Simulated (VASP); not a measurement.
# Settings for GaAs: stacking-fault energies

GaAs, F-43m (no. 216), 14 atoms in the cell. PBE, tilted supercell; PAW potentials As, Ga_d (PBE set). VASP 6.6.1.

Wanted: fault energies within 10 mJ/m².

Slip plane: (111); Slip vector: 1/6<112>.

The series start from k-point spacing (1/Å): 0.4; Cutoff (eV): 360; Layers: 4. Each series keeps the choices made before it, and each single choice may use up half of a tolerance. Times cover all steps of a run.

## k-point spacing (1/Å)

| k-point spacing (1/Å) | Fault energies, largest deviation (mJ/m²) |
|---|---|
| 0.8 | 174 |
| 0.4 | 27 |
| 0.28 (reference) | 0 |

Chosen: 0.28; the next looser run is off by more than half of the tolerance, so convergence isn't shown beyond this value.

## Cutoff (eV)

| Cutoff (eV) | Fault energies, largest deviation (mJ/m²) |
|---|---|
| 230 | 3 |
| 360 | 0 |
| 460 (reference) | 0 |

Chosen: 230, the loosest value from which every tighter one stays within half of the tolerance.

## Layers

| Layers | Fault energies, largest deviation (mJ/m²) |
|---|---|
| 3 | 43 |
| 4 | 43 |
| 7 (reference) | 0 |

Chosen: 7; the next looser run is off by more than half of the tolerance, so convergence isn't shown beyond this value.

## All choices together

| Input | Fault energies, largest deviation (mJ/m²) | Time (s) |
|---|---|---|
| unrelaxed, coarse mesh (naive) | 455 | 28 |
| chosen settings | 7 | 1086 |
| reference settings throughout | 0 | 3267 |

The chosen settings stay within the tolerance of the reference run, but the reference itself isn't shown to be converged in: k-point spacing (1/Å), Layers.

Values of the reference run: Fault energies: 0, 725.4, 1198, 760.8, 53.54 mJ/m².

## The input

INCAR.step1:
```
SYSTEM = GaAs
PREC = Accurate
ENCUT = 430
EDIFF = 1E-7
ISMEAR = 0
SIGMA = 0.05
ALGO = Normal
LREAL = .False.
LASPH = .True.
NELM = 100
LWAVE = .False.
LCHARG = .False.
IBRION = 2
NSW = 30
ISIF = 3
EDIFFG = -0.005
KPAR = 4
```

INCAR.step2:
```
SYSTEM = GaAs
PREC = Accurate
ENCUT = 230
EDIFF = 1E-6
ISMEAR = 0
SIGMA = 0.05
ALGO = Normal
LREAL = .False.
LASPH = .True.
NELM = 100
LWAVE = .False.
LCHARG = .False.
KPAR = 4
NCORE = 1
```

INCAR.step3, as INCAR.step2 but for:
```
+ IBRION = 2
+ NSW = 20
+ EDIFFG = -0.02
```

KPOINTS.step1:
```
k-points
0
Gamma
  7 7 7
```

KPOINTS.step2:
```
Automatic mesh
0
Gamma
  7 7 1
  0 0 0
```

POSCAR.step1:
```
GaAs
1.0
    0.0000000000      2.8268500000      2.8268500000
    2.8268500000      0.0000000000      2.8268500000
    2.8268500000      2.8268500000      0.0000000000
As Ga
1 1
Direct
    0.2500000000      0.2500000000      0.2500000000
    0.0000000000      0.0000000000      0.0000000000
```

POSCAR.step2:
```
GaAs
1.0
    2.8724089551     -2.8724089551      0.0000000000
    0.0000000000      2.8724089551     -2.8724089551
   14.3620447753     14.3620447753     11.4896358202
As Ga
7 7
Direct
    0.5357142860      0.0714285710      0.1250021430
    0.8214285710      0.6428571430      0.2678592860
    0.1071428570      0.2142857140      0.4107164290
    0.3928571430      0.7857142860      0.5535735710
    0.6785714290      0.3571428570      0.6964307140
    0.9642857140      0.9285714290      0.8392878570
    0.2500000000      0.5000000000      0.9821450000
    0.5714285710      0.1428571430      0.0178592860
    0.8571428570      0.7142857140      0.1607164290
    0.1428571430      0.2857142860      0.3035735710
    0.4285714290      0.8571428570      0.4464307140
    0.7142857140      0.4285714290      0.5892878570
    0.0000000000      0.0000000000      0.7321450000
    0.2857142860      0.5714285710      0.8750021430
```

POSCAR.step3:
```
GaAs
1.0
    2.8724089551     -2.8724089551      0.0000000000
    0.0000000000      2.8724089551     -2.8724089551
   13.8833099494     14.6014121882     11.7290032331
As Ga
7 7
Selective dynamics
Direct
    0.5565479760      0.0818454170      0.1250021430  F F T
    0.8660717860      0.6651787500      0.2678592860  F F T
    0.1755955950      0.2485120830      0.4107164290  F F T
    0.4851194050      0.8318454170      0.5535735710  F F T
    0.7946432140      0.4151787500      0.6964307140  F F T
    0.1041670240      0.9985120830      0.8392878570  F F T
    0.4136908330      0.5818454170      0.9821450000  F F T
    0.5744051190      0.1443454170      0.0178592860  F F T
    0.8839289290      0.7276787500      0.1607164290  F F T
    0.1934527380      0.3110120830      0.3035735710  F F T
    0.5029765480      0.8943454170      0.4464307140  F F T
    0.8125003570      0.4776787500      0.5892878570  F F T
    0.1220241670      0.0610120830      0.7321450000  F F T
    0.4315479760      0.6443454170      0.8750021430  F F T
```

POSCAR.step4:
```
GaAs
1.0
    2.8724089551     -2.8724089551      0.0000000000
    0.0000000000      2.8724089551     -2.8724089551
   13.4045751236     14.8407796011     11.9683706461
As Ga
7 7
Selective dynamics
Direct
    0.5773816670      0.0922622620      0.1250021430  F F T
    0.9107150000      0.6875003570      0.2678592860  F F T
    0.2440483330      0.2827384520      0.4107164290  F F T
    0.5773816670      0.8779765480      0.5535735710  F F T
    0.9107150000      0.4732146430      0.6964307140  F F T
    0.2440483330      0.0684527380      0.8392878570  F F T
    0.5773816670      0.6636908330      0.9821450000  F F T
    0.5773816670      0.1458336900      0.0178592860  F F T
    0.9107150000      0.7410717860      0.1607164290  F F T
    0.2440483330      0.3363098810      0.3035735710  F F T
    0.5773816670      0.9315479760      0.4464307140  F F T
    0.9107150000      0.5267860710      0.5892878570  F F T
    0.2440483330      0.1220241670      0.7321450000  F F T
    0.5773816670      0.7172622620      0.8750021430  F F T
```

POSCAR.step5:
```
GaAs
1.0
    2.8724089551     -2.8724089551      0.0000000000
    0.0000000000      2.8724089551     -2.8724089551
   12.9258402977     15.0801470140     12.2077380590
As Ga
7 7
Selective dynamics
Direct
    0.5982153570      0.1026791070      0.1250021430  F F T
    0.9553582140      0.7098219640      0.2678592860  F F T
    0.3125010710      0.3169648210      0.4107164290  F F T
    0.6696439290      0.9241076790      0.5535735710  F F T
    0.0267867860      0.5312505360      0.6964307140  F F T
    0.3839296430      0.1383933930      0.8392878570  F F T
    0.7410725000      0.7455362500      0.9821450000  F F T
    0.5803582140      0.1473219640      0.0178592860  F F T
    0.9375010710      0.7544648210      0.1607164290  F F T
    0.2946439290      0.3616076790      0.3035735710  F F T
    0.6517867860      0.9687505360      0.4464307140  F F T
    0.0089296430      0.5758933930      0.5892878570  F F T
    0.3660725000      0.1830362500      0.7321450000  F F T
    0.7232153570      0.7901791070      0.8750021430  F F T
```

POSCAR.step6:
```
GaAs
1.0
    2.8724089551     -2.8724089551      0.0000000000
    0.0000000000      2.8724089551     -2.8724089551
   12.4471054719     15.3195144269     12.4471054719
As Ga
7 7
Selective dynamics
Direct
    0.6190490480      0.1130959520      0.1250021430  F F T
    0.0000014290      0.7321435710      0.2678592860  F F T
    0.3809538100      0.3511911900      0.4107164290  F F T
    0.7619061900      0.9702388100      0.5535735710  F F T
    0.1428585710      0.5892864290      0.6964307140  F F T
    0.5238109520      0.2083340480      0.8392878570  F F T
    0.9047633330      0.8273816670      0.9821450000  F F T
    0.5833347620      0.1488102380      0.0178592860  F F T
    0.9642871430      0.7678578570      0.1607164290  F F T
    0.3452395240      0.3869054760      0.3035735710  F F T
    0.7261919050      0.0059530950      0.4464307140  F F T
    0.1071442860      0.6250007140      0.5892878570  F F T
    0.4880966670      0.2440483330      0.7321450000  F F T
    0.8690490480      0.8630959520      0.8750021430  F F T
```

Commands (each step's output is kept before the next begins):
```
cat potpaw_PBE.64/As/POTCAR potpaw_PBE.64/Ga_d/POTCAR > POTCAR
cp INCAR.step1 INCAR
cp KPOINTS.step1 KPOINTS
cp POSCAR.step1 POSCAR
mpirun -np 4 vasp_std > vasp.out
rm WAVECAR CHG
cp INCAR.step2 INCAR
cp KPOINTS.step2 KPOINTS
cp POSCAR.step2 POSCAR
mpirun -np 4 vasp_std > vasp.out
rm WAVECAR CHG
cp INCAR.step3 INCAR
cp POSCAR.step3 POSCAR
mpirun -np 4 vasp_std > vasp.out
rm WAVECAR CHG
cp POSCAR.step4 POSCAR
mpirun -np 4 vasp_std > vasp.out
rm WAVECAR CHG
cp POSCAR.step5 POSCAR
mpirun -np 4 vasp_std > vasp.out
rm WAVECAR CHG
cp POSCAR.step6 POSCAR
mpirun -np 4 vasp_std > vasp.out
```

Limits: the atoms relax along the third lattice vector alone, which leans a little with the slip; energies under about 10 mJ/m² aren't resolved.

The chosen input took VASP 6.6.1 1086 s on 4 cores (Intel Xeon 6975P-C (Granite Rapids)), a shared host.

## An input that fails: tetrahedra on too few k points

VASP's message: IBZKPT: tetrahedron method fails for NKPT<4. NKPT = 1.

Changes against the starting input:
```
(step 2)
- ISMEAR = 0
+ ISMEAR = -5
(KPOINTS.step2)
-  5 5 2
+  1 1 1
```
